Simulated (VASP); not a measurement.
# CaMg (P3m1) in VASP: notebook

One crystal, CaMg, is run at these levels: PBEsol; tasks: single point.

Program: VASP 6.6.1. These are calculated values, not measurements. Logs are shortened: lines on timing, memory, paths and dates and some standing lists are left out, and cuts for length are marked.

**1. The crystal as given**

It takes space group P3m1 (No. 156, trigonal). The conventional cell has a = 3.637 Å, b = 3.637 Å, c = 11.336 Å, α = 90.00°, β = 90.00°, γ = 120.00°. Around Ca (site symmetry 3m) lie 3 Mg at 3.32 Å and 6 Ca at 3.64 Å. Around Ca (site symmetry 3m) lie 3 Mg at 3.48 Å and 9 Ca at 3.64 to 3.86 Å. Mg (site symmetry 3m) has 3 Ca at 3.32 Å and 9 Mg at 3.46 to 3.64 Å as nearest neighbours. Mg (site symmetry 3m) is surrounded by 9 Mg at 3.46 to 3.64 Å and 3 Ca at 3.48 Å.

The cell comes from a database or a generator and needn't be the stable form of this composition.

**2. Single point, PBEsol**

The input, INCAR:

```
SYSTEM = CaMg
PREC = Accurate
ENCUT = 520
EDIFF = 1E-6
ISMEAR = 0
SIGMA = 0.05
LREAL = .False.
LASPH = .True.
NELM = 60
ALGO = Normal
ISIF = 2
LWAVE = .False.
LCHARG = .False.
GGA = PS
NBANDS = 20
```

The input, KPOINTS:

```
regular mesh
0
Gamma
  7 7 2
  0 0 0
```

The input, POSCAR:

```
CaMg
1.0
    3.6366940000      0.0000000000      0.0000000000
   -1.8183470000      3.1494690000      0.0000000000
    0.0000000000      0.0000000000     11.3355990000
Ca Mg
2 2
Direct
    0.6666666667      0.3333333333      0.6430200000
    0.3333333333      0.6666666667      0.3569800000
    0.3333333333      0.6666666667      0.8698144683
    0.6666666667      0.3333333333      0.1125420000
```

Potentials or basis: VASP PAW PBE potentials, release 64 (Ca_sv, Mg).

Run with:

```bash
$ cat potpaw_PBE.64/Ca_sv/POTCAR potpaw_PBE.64/Mg/POTCAR > POTCAR
$ mpirun -np 1 vasp_std > vasp.out
```

OUTCAR:

```text
SYSTEM = CaMg
   PREC = Accurate
   ENCUT = 520
   EDIFF = 1E-6
   ISMEAR = 0
   LREAL = .False.
   LASPH = .True.
   NELM = 60
   ISIF = 2
   GGA = PS

 ion  position               nearest neighbor table
   1  0.667  0.333  0.643-   3 3.32   3 3.32   3 3.32
   2  0.333  0.667  0.357-
   3  0.333  0.667  0.870-   1 3.32   1 3.32   1 3.32   4 3.46   4 3.46   4 3.46
   4  0.667  0.333  0.113-   3 3.46   3 3.46   3 3.46

  LATTYP: Found a hexagonal cell.
 ALAT       =     3.6366940000
 C/A-ratio  =     3.1170065450

  Lattice vectors:

 A1 = (   3.6366940000,   0.0000000000,   0.0000000000)
 A2 = (  -1.8183470000,   3.1494690000,   0.0000000000)
 A3 = (   0.0000000000,   0.0000000000,  11.3355990000)

Analysis of symmetry for initial positions (statically):
=====================================================================
 Subroutine PRICEL returns:
 Original cell was already a primitive cell.

 Routine SETGRP: Setting up the symmetry group for a
 hexagonal supercell.

 Subroutine GETGRP returns: Found  6 space group operations
 (whereof  6 operations were pure point group operations)
 out of a pool of 24 trial point group operations.

The static configuration has the point symmetry C_3v.

Analysis of symmetry for dynamics (positions and initial velocities):
=====================================================================
 Subroutine PRICEL returns:
 Original cell was already a primitive cell.

 Routine SETGRP: Setting up the symmetry group for a
 hexagonal supercell.

 Subroutine GETGRP returns: Found  6 space group operations
 (whereof  6 operations were pure point group operations)
 out of a pool of 24 trial point group operations.

The dynamic configuration has the point symmetry C_3v.

 Subroutine INISYM returns: Found  6 space group operations
 (whereof  6 operations are pure point group operations),
 and found     1 'primitive' translations

----------------------------------------------------------------------------------------

                                     Primitive cell

  volume of cell :     129.8340

  direct lattice vectors                    reciprocal lattice vectors
     3.636694000  0.000000000  0.000000000     0.274975019  0.158756921  0.000000000
    -1.818347000  3.149469000  0.000000000     0.000000000  0.317513841  0.000000000
     0.000000000  0.000000000 11.335599000     0.000000000  0.000000000  0.088217658

  length of vectors
     3.636694000  3.636693662 11.335599000     0.317513812  0.317513841  0.088217658

  position of ions in fractional coordinates (direct lattice)
     0.666666667  0.333333333  0.643020000
     0.333333333  0.666666667  0.356980000
     0.333333333  0.666666667  0.869814468
     0.666666667  0.333333333  0.112542000

  ion indices of the primitive-cell ions
   primitive index   ion index
                 1           1
                 2           2
                 3           3
                 4           4

----------------------------------------------------------------------------------------

 KPOINTS: regular mesh

Automatic generation of k-mesh.
 Grid dimensions read from file:
 generate k-points for:    7    7    2

 Generating k-lattice:

  Cartesian coordinates                     Fractional coordinates (reciprocal lattice)
     0.039282146  0.022679560  0.000000000     0.142857143  0.000000000  0.000000000
     0.000000000  0.045359120  0.000000000     0.000000000  0.142857143  0.000000000
     0.000000000  0.000000000  0.044108829     0.000000000  0.000000000  0.500000000

  Length of vectors
     0.045359116  0.045359120  0.044108829

  Shift w.r.t. Gamma in fractional coordinates (k-lattice)
     0.000000000  0.000000000  0.000000000

 Subroutine IBZKPT returns following result:
 ===========================================

 Found     16 irreducible k-points:

 Following reciprocal coordinates:
            Coordinates               Weight
  0.000000  0.000000  0.000000      1.000000
  0.142857 -0.000000  0.000000      6.000000
  0.285714  0.000000  0.000000      6.000000
  0.428571  0.000000  0.000000      6.000000
  0.142857  0.142857  0.000000      6.000000
  0.285714  0.142857  0.000000     12.000000
[... 8 lines left out ...]
  0.428571  0.142857  0.500000      6.000000
  0.285714  0.285714  0.500000      6.000000
   k-points           NKPTS =     16   k-points in BZ     NKDIM =     16   number of bands    NBANDS=     20
   number of dos      NEDOS =    301   number of ions     NIONS =      4
   total plane-waves  NPLWV =  65856
   dimension x,y,z NGX =    28 NGY =   28 NGZ =   84
   dimension x,y,z NGXF=    56 NGYF=   56 NGZF=  168
   ions per type =               2   2
   NGX,Y,Z   is equivalent  to a cutoff of  12.80, 12.80, 12.32 a.u.
   NGXF,Y,Z  is equivalent  to a cutoff of  25.60, 25.60, 24.64 a.u.
 SYSTEM =  CaMg
   PREC   = accura    normal or accurate (medium, high low for compatibility)
   ISTART =      0    job   : 0-new  1-cont  2-samecut
   ICHARG =      2    charge: 1-file 2-atom 10-const
   ISPIN  =      1    spin polarized calculation?
   LNONCOLLINEAR =      F non collinear calculations
   LSORBIT =      F    spin-orbit coupling
   LASPH  =      T    aspherical Exc in radial PAW
   ENCUT  =  520.0 eV  38.22 Ry    6.18 a.u.   6.76  6.76 21.08*2*pi/ulx,y,z
   NELM   =     60;   NELMIN=  2; NELMDL= -5     # of ELM steps
   EDIFF  = 0.1E-05   stopping-criterion for ELM
   LREAL  =      F    real-space projection
   EDIFFG = 0.1E-04   stopping-criterion for IOM
   NSW    =      0    number of steps for IOM
   IBRION =     -1    ionic relax: 0-MD 1-quasi-New 2-CG
   NFREE  =      0    steps in history (QN), initial steepest desc. (CG)
   ISIF   =      2    stress and relaxation
   ISYM   =      2    0-nonsym 1-usesym 2-fastsym
   POTIM  = 0.5000    time-step for ionic-motion
   TEBEG  =    0.0;   TEEND  =   0.0 temperature during run
   PSTRESS=    0.0 pullay stress
   NELECT =      24.0000    total number of electrons
   NUPDOWN=      -1.0000    fix difference up-down
   EMIN   =  10.00;   EMAX   =-10.00  energy-range for DOS
   EFERMI =   0.00;   METHOD = LEGACY
   ISMEAR =     0;   SIGMA  =   0.05  broadening in eV -4-tet -1-fermi 0-gaus
   EFERMI_NEDOS =   21; number of points for ismear=-14 and -15
   IALGO  =     38    algorithm
   IMIX   =      4    mixing-type and parameters
     AMIX     =   0.40;   BMIX     =  1.00
     AMIX_MAG =   1.60;   BMIX_MAG =  1.00
  volume/ion in A,a.u.               =      32.46       219.04
  Fermi-wavevector in a.u.,A,eV,Ry     =   0.932572  1.762306 11.832859  0.869691
  Thomas-Fermi vector in A             =   2.059184
   LORBIT       =      0    0 simple, 1 ext, 2 COOP (PROOUT), +10 PAW based schemes
   GGA     = PS    functional components
   LHFCALC =     F    Hartree Fock is set to
   AEXX    =    0.0000 exact exchange contribution
   IVDW    =     0    specifies the selected vdW correction
   LEPSILON=     F    determine dielectric tensor
   LRPA    =     F    only Hartree local field effects (RPA)
 non-spin polarized calculation
 Gauss-broadening in eV      SIGMA  =   0.05
  energy-cutoff  :      520.00
  volume of cell :      129.83
 maximum number of plane-waves:      3522
 NGX is ok and might be reduce to    28
   NGX = 13   NGY = 13   NGZ = 43

 number of electron      24.0000003 magnetization

 Free energy of the ion-electron system (eV)
  ---------------------------------------------------
  ext. energy  EPLUGINS =         0.00000000
  ---------------------------------------------------
  free energy    TOTEN  =        -7.30271834 eV

  energy without entropy =       -7.29481341  energy(sigma->0) =       -7.29876587

 E-fermi :   2.0315     XC(G=0):  -8.0999

 val. band max:        2.0059490464   @ k =   0.4286   0.1429   0.0000
 cond. band min:       2.0358243783   @ k =   0.2857   0.2857   0.0000
 fundamental gap:      0.0298753319
 Fermi energy:         2.0315462353

 k-point     1 :       0.0000    0.0000    0.0000
  band No.  band energies     occupation
      1     -39.4002      2.00000
      2     -39.2828      2.00000
      3     -20.4922      2.00000
      4     -20.3857      2.00000
      5     -20.3857      2.00000
      6     -20.3608      2.00000
[... 12 lines left out ...]
     19       5.8352      0.00000
     20       5.8734      0.00000

 k-point     2 :       0.1429   -0.0000    0.0000
  band No.  band energies     occupation
      1     -39.3956      2.00000
      2     -39.2781      2.00000
      3     -20.4836      2.00000
      4     -20.4305      2.00000
      5     -20.3958      2.00000
      6     -20.3558      2.00000
[... 12 lines left out ...]
     19       5.1295      0.00000
     20       5.6768      0.00000

 k-point     3 :       0.2857    0.0000    0.0000
  band No.  band energies     occupation
      1     -39.3851      2.00000
      2     -39.2676      2.00000
      3     -20.5281      2.00000
      4     -20.4669      2.00000
      5     -20.4186      2.00000
      6     -20.4076      2.00000
[... 12 lines left out ...]
     19       5.2808      0.00000
     20       5.6400      0.00000

 k-point     4 :       0.4286    0.0000    0.0000
  band No.  band energies     occupation
      1     -39.3767      2.00000
      2     -39.2592      2.00000
      3     -20.6042      2.00000
      4     -20.4978      2.00000
      5     -20.4367      2.00000
      6     -20.4363      2.00000
[... 245 lines left out ...]
 k-point    15 :       0.4286    0.1429    0.5000
  band No.  band energies     occupation
      1     -39.3743      2.00000
      2     -39.2569      2.00000
      3     -20.6009      2.00000
      4     -20.4943      2.00000
      5     -20.4669      2.00000
      6     -20.4326      2.00000
[... 12 lines left out ...]
     19       4.7519      0.00000
     20       4.8898      0.00000

 k-point    16 :       0.2857    0.2857    0.5000
  band No.  band energies     occupation
      1     -39.3733      2.00000
      2     -39.2558      2.00000
      3     -20.5701      2.00000
      4     -20.5111      2.00000
      5     -20.4671      2.00000
      6     -20.4289      2.00000
[... 12 lines left out ...]
     19       4.4866      0.00000
     20       4.6036      0.00000

------------------------ aborting loop because EDIFF is reached ----------------------------------------

  FORCE on cell =-STRESS in cart. coord.  units (eV):
  Direction    XX          YY          ZZ          XY          YZ          ZX
  --------------------------------------------------------------------------------------
  -------------------------------------------------------------------------------------
  Total       -0.4082035     -0.4082034     -0.0073491      0.0000000      0.0000000      0.0000000
  in kB       -5.0373107     -5.0373095     -0.0906895      0.0000000      0.0000000      0.0000000
  external PRESSURE =      -3.3884366 kB  Pullay stress =       0.0000000 kB

 VOLUME and BASIS-vectors are now :
 -----------------------------------------------------------------------------
  energy-cutoff  :      520.00
  volume of cell :      129.83
      direct lattice vectors                 reciprocal lattice vectors
     3.636694000  0.000000000  0.000000000     0.274975019  0.158756921  0.000000000
    -1.818347000  3.149469000  0.000000000     0.000000000  0.317513841  0.000000000
     0.000000000  0.000000000 11.335599000     0.000000000  0.000000000  0.088217658

 POSITION                                       TOTAL-FORCE (eV/Angst)
 -----------------------------------------------------------------------------------
      1.81835      1.04982      7.28902         0.000000     -0.000000     -0.322794
     -0.00000      2.09965      4.04658         0.000000      0.000000      0.011105
     -0.00000      2.09965      9.85987        -0.000000     -0.000000      0.552551
      1.81835      1.04982      1.27573        -0.000000      0.000000     -0.240862
 -----------------------------------------------------------------------------------
    total drift:                               -0.000000     -0.000000      0.000276

  FREE ENERGIE OF THE ION-ELECTRON SYSTEM (eV)
  ---------------------------------------------------
  free  energy   TOTEN  =        -7.3027183358 eV

  energy  without entropy=       -7.2948134127  energy(sigma->0) =       -7.29876587
```

Run time: 43 s. Hardware: 1 thread of Intel Xeon 6975P-C, shared host; peak memory 0.25 GiB.

What came out:

```
Free energy            : -7.3027 eV
Pressure               : -0.3 GPa
Largest force          : 0.553 eV/Å
Band gap on the k mesh : none (metal or under the smearing width)
```

Forces on the atoms (eV/Å):
```
Ca   0.000  0.000 -0.323
Ca   0.000  0.000  0.011
Mg   0.000  0.000  0.553
Mg   0.000  0.000 -0.241
```

Caveat: the PAW data sets were made with another functional, which shifts forces and pressure a little.

**3. Single point, PBEsol**

The input, INCAR:

```
SYSTEM = CaMg
PREC     = Accurate       ! precision mode
ENCUT    = 520            ! plane-wave cutoff, eV
EDIFF    = 1E-7           ! SCF threshold, eV
ISMEAR   = 0              ! smearing method
SIGMA    = 0.05           ! smearing width, eV
LREAL    = .FALSE.        ! projectors in reciprocal space
LASPH    = .TRUE.         ! aspherical terms in the spheres
NELM     = 100            ! most SCF steps
ALGO     = Normal         ! electronic algorithm
ISIF     = 2              ! what is computed and relaxed
LWAVE    = .FALSE.        ! write WAVECAR
LCHARG   = .FALSE.        ! write CHGCAR
GGA      = PS             ! functional
NBANDS   = 20             ! bands
```

The input, KPOINTS:

```
Automatic mesh
0
G
  7 7 2
  0 0 0
```

POSCAR: that of step 2 with these lines changed.

```diff
@@ -10,3 +10,3 @@
     0.3333333333      0.6666666667      0.3569800000
-    0.3333333333      0.6666666667      0.8698144683
+    0.3333333333      0.6666666667      0.8786362342
     0.6666666667      0.3333333333      0.1125420000
```

Potentials or basis: VASP PAW PBE potentials, release 64 (Ca_sv, Mg).

Run with:

```bash
$ cat potpaw_PBE.64/Ca_sv/POTCAR potpaw_PBE.64/Mg/POTCAR > POTCAR
$ mpirun -np 1 vasp_std > vasp.out
```

Run time: 43 s. Hardware: 1 thread of Intel Xeon 6975P-C, shared host; peak memory 0.25 GiB.

It converged, with:

```
Free energy            : -7.3459 eV
Pressure               : -0.5 GPa
Largest force          : 0.314 eV/Å
Band gap on the k mesh : none (metal or under the smearing width)
```

Forces in eV/Å, atoms in the order of the input:
```
Ca   0.000  0.000 -0.166
Ca   0.000  0.000  0.025
Mg   0.000  0.000  0.314
Mg   0.000  0.000 -0.173
```

Stress tensor (GPa, compression positive):
```
-0.58  0.00  0.00
 0.00 -0.58  0.00
 0.00  0.00 -0.26
```

Levels at points of the mesh, in eV from the Fermi level:
```csv
k point,band 8,band 9,band 10,band 11,band 12,band 13,band 14,band 15,band 16,band 17
"(0.00, 0.00, 0.00)",-22.35,-5.39,-3.94,-3.46,-0.84,-0.36,1.73,2.66,2.66,2.79
"(0.00, 0.00, 0.50)",-22.35,-5.32,-4.38,-2.31,-2.28,0.71,1.26,2.66,2.66,2.79
```

Caveat: the PAW data sets were made with another functional, which shifts forces and pressure a little.

**4. Single point, PBEsol**

The input, INCAR:

```
SYSTEM = CaMg
PREC = Accurate ; ENCUT = 520
EDIFF = 1E-6 ; ISMEAR = 0
SIGMA = 0.05 ; LREAL = .False.
LASPH = .True. ; NELM = 100
ALGO = Normal ; ISIF = 2
LWAVE = .False. ; LCHARG = .True.
GGA = PS ; LELF = .True.
LVHAR = .True. ; NBANDS = 20
```

The input, KPOINTS:

```
Automatic mesh
0
Gamma
  7 7 2
  0 0 0
```

POSCAR: that of step 3 with these lines changed.

```diff
@@ -10,3 +10,3 @@
     0.3333333333      0.6666666667      0.3569800000
-    0.3333333333      0.6666666667      0.8786362342
+    0.3333333333      0.6666666667      0.8874580000
     0.6666666667      0.3333333333      0.1125420000
```

Run with:

```bash
$ cat potpaw_PBE.64/Ca_sv/POTCAR potpaw_PBE.64/Mg/POTCAR > POTCAR
$ mpirun -np 1 vasp_std > vasp.out
```

It took 40 s on 1 thread of Intel Xeon 6975P-C, shared host; peak memory 0.25 GiB.

The run converged. Its results:

```yaml
Free_energy: -7.3659 eV
Pressure: -0.5 GPa
Largest_force: 0.088 eV/Å
Band_gap_on_the_k_mesh: none (metal or under the smearing width)
```

Forces in eV/Å, atoms in the order of the input:
```
Ca   0.000  0.000 -0.030
Ca   0.000  0.000  0.030
Mg   0.000  0.000  0.088
Mg   0.000  0.000 -0.088
```

Levels at points of the mesh, in eV from the Fermi level:
```csv
k point,band 10,band 11,band 12,band 13,band 14,band 15
"(0.00, 0.00, 0.00)",-3.89,-3.49,-0.84,-0.36,1.72,2.66
"(0.00, 0.00, 0.50)",-4.34,-2.31,-2.28,0.70,1.27,2.66
```

Caveat: the PAW data sets were made with another functional, which shifts forces and pressure a little.

(Continued in part 2 of 2.)
